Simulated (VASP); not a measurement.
The system is CuI (Marshite), space group F-43m.

It takes space group F-43m (No. 216, cubic). Conventional cell: a = 6.063 Å, b = 6.063 Å, c = 6.063 Å, α = 90.00°, β = 90.00°, γ = 90.00°. I has 4 Cu at 2.63 Å nearest. Nearest to Cu lie 4 I at 2.63 Å. Farther neighbours and most contacts between anions are not listed.

```
I Cu
1.0
     0.00000    3.03150    3.03150
     3.03150    0.00000    3.03150
     3.03150    3.03150    0.00000
I Cu
1 1
Direct
  0.00000 0.00000 0.00000
  0.75000 0.75000 0.75000
```

Method: LDA; plane waves and PAW (I_GW, Cu_GW) (VASP 6.6.1). Run with PAW datasets (I_GW, Cu_GW), PAW release LDA 64, 6×6×6 k-mesh, ENCUT 440 eV, ISMEAR 0, SIGMA 0.01 eV.

The highest empty bands on the path are converged less tightly, to about 0.1 eV.

The database entry behind the starting cell differs from later determinations by our own check (about 0.15 % long (mineral sample)), so it need not match the best structure at ambient conditions.

Question: Predict the electronic bands.

The 18 valence electrons fill 9 bands exactly, which allows a gap. On this path the gap is direct, 0.96 eV, with the valence top at Γ and the conduction bottom at Γ.

The electronic bands at the labelled points (eV, zero at the valence-band top; v1 is the highest filled band, c1 the lowest empty one):

```
          point     v4     v3     v2     v1    c1    c2    c3    c4
              Γ  -1.92   0.00   0.00   0.00  0.96  4.87  4.87  4.87
0.55 of the way  -1.87  -1.23  -1.00  -1.00  3.11  3.27  6.94  7.07
              X  -1.86  -1.83  -1.54  -1.54  2.61  2.85  9.02  9.70
0.45 of the way  -1.93  -1.83  -1.60  -1.41  3.19  3.36  7.88  8.09
              W  -1.96  -1.83  -1.67  -1.31  4.47  4.59  5.94  6.31
0.45 of the way  -1.91  -1.80  -1.64  -1.30  3.69  4.60  6.53  6.90
              K  -1.89  -1.77  -1.57  -1.28  3.02  4.57  7.45  7.86
0.55 of the way  -1.90  -1.30  -0.99  -0.33  2.86  4.77  5.52  5.59
              Γ  -1.92   0.00   0.00   0.00  0.96  4.87  4.87  4.87
0.45 of the way  -1.93  -1.23  -0.33  -0.33  2.13  5.18  5.39  5.39
              L  -1.89  -1.84  -0.72  -0.72  2.05  5.41  5.41  7.23
0.45 of the way  -1.90  -1.80  -1.20  -0.92  2.97  4.83  6.12  7.12
              U  -1.89  -1.77  -1.57  -1.28  3.02  4.57  7.45  7.86
0.45 of the way  -1.91  -1.80  -1.62  -1.30  3.50  4.59  6.73  7.06
              W  -1.96  -1.83  -1.67  -1.31  4.47  4.59  5.94  6.31
0.45 of the way  -1.91  -1.78  -1.41  -1.08  3.57  4.59  6.15  7.48
              L  -1.89  -1.84  -0.72  -0.72  2.05  5.41  5.41  7.23
0.45 of the way  -1.90  -1.80  -1.20  -0.92  2.97  4.83  6.12  7.12
              K  -1.89  -1.77  -1.57  -1.28  3.02  4.57  7.45  7.86
      jump to U  -1.89  -1.77  -1.57  -1.28  3.02  4.57  7.45  7.86
0.45 of the way  -1.86  -1.85  -1.54  -1.46  2.81  3.42  8.22  8.87
              X  -1.86  -1.83  -1.54  -1.54  2.61  2.85  9.02  9.70
```

Of the projections kept (I, Cu), the largest for each band there; the rest of the weight can lie on other orbitals:

```
point       v4       v3       v2       v1       c1       c2       c3       c4
    Γ  Cu 0.99  Cu 0.62  Cu 0.62  Cu 0.62  Cu 0.52  Cu 0.61  Cu 0.61  Cu 0.61
    X  Cu 0.98  Cu 1.00  Cu 0.92  Cu 0.92  Cu 0.63  Cu 0.66   I 0.79   I 0.53
    W  Cu 0.96  Cu 1.00  Cu 0.99  Cu 0.93   I 0.53   I 0.65  Cu 0.59   I 0.56
    K  Cu 1.00  Cu 0.98  Cu 0.96  Cu 0.86  Cu 0.63   I 0.58   I 0.69   I 0.58
    Γ  Cu 0.99  Cu 0.62  Cu 0.62  Cu 0.62  Cu 0.52  Cu 0.61  Cu 0.61  Cu 0.61
    L  Cu 0.99  Cu 0.99  Cu 0.72  Cu 0.72  Cu 0.62  Cu 0.56  Cu 0.56   I 0.74
```

Cost of the run (VASP, SCF and bands, LDA, CuI, 2 atoms, k-mesh 6×6×6, cutoff 440 eV): 9.8 s of wall time on 4 MPI ranks of Intel Xeon 6975P-C (Granite Rapids), shared host.

[Lines on the potential files, build, host, timing and source positions are cut from VASP's logs without a mark.]

[Logs are printed without paths, hosts, clocks, repeated set-up lines and the standing remarks that a program may print on its own settings, such as how far it seeks lower states.]

[Hosts, paths, dates, database ids (printed as entryN), source tags and the programs' standing remarks are cut or masked in the printed files.]

[Pressures printed for these runs are not shown converged in the cutoff: they can be off by several GPa and have the wrong sign.]

[In band tables of VASP the shares of atoms and orbitals are scaled to a sum of 1 inside the atoms' spheres.]
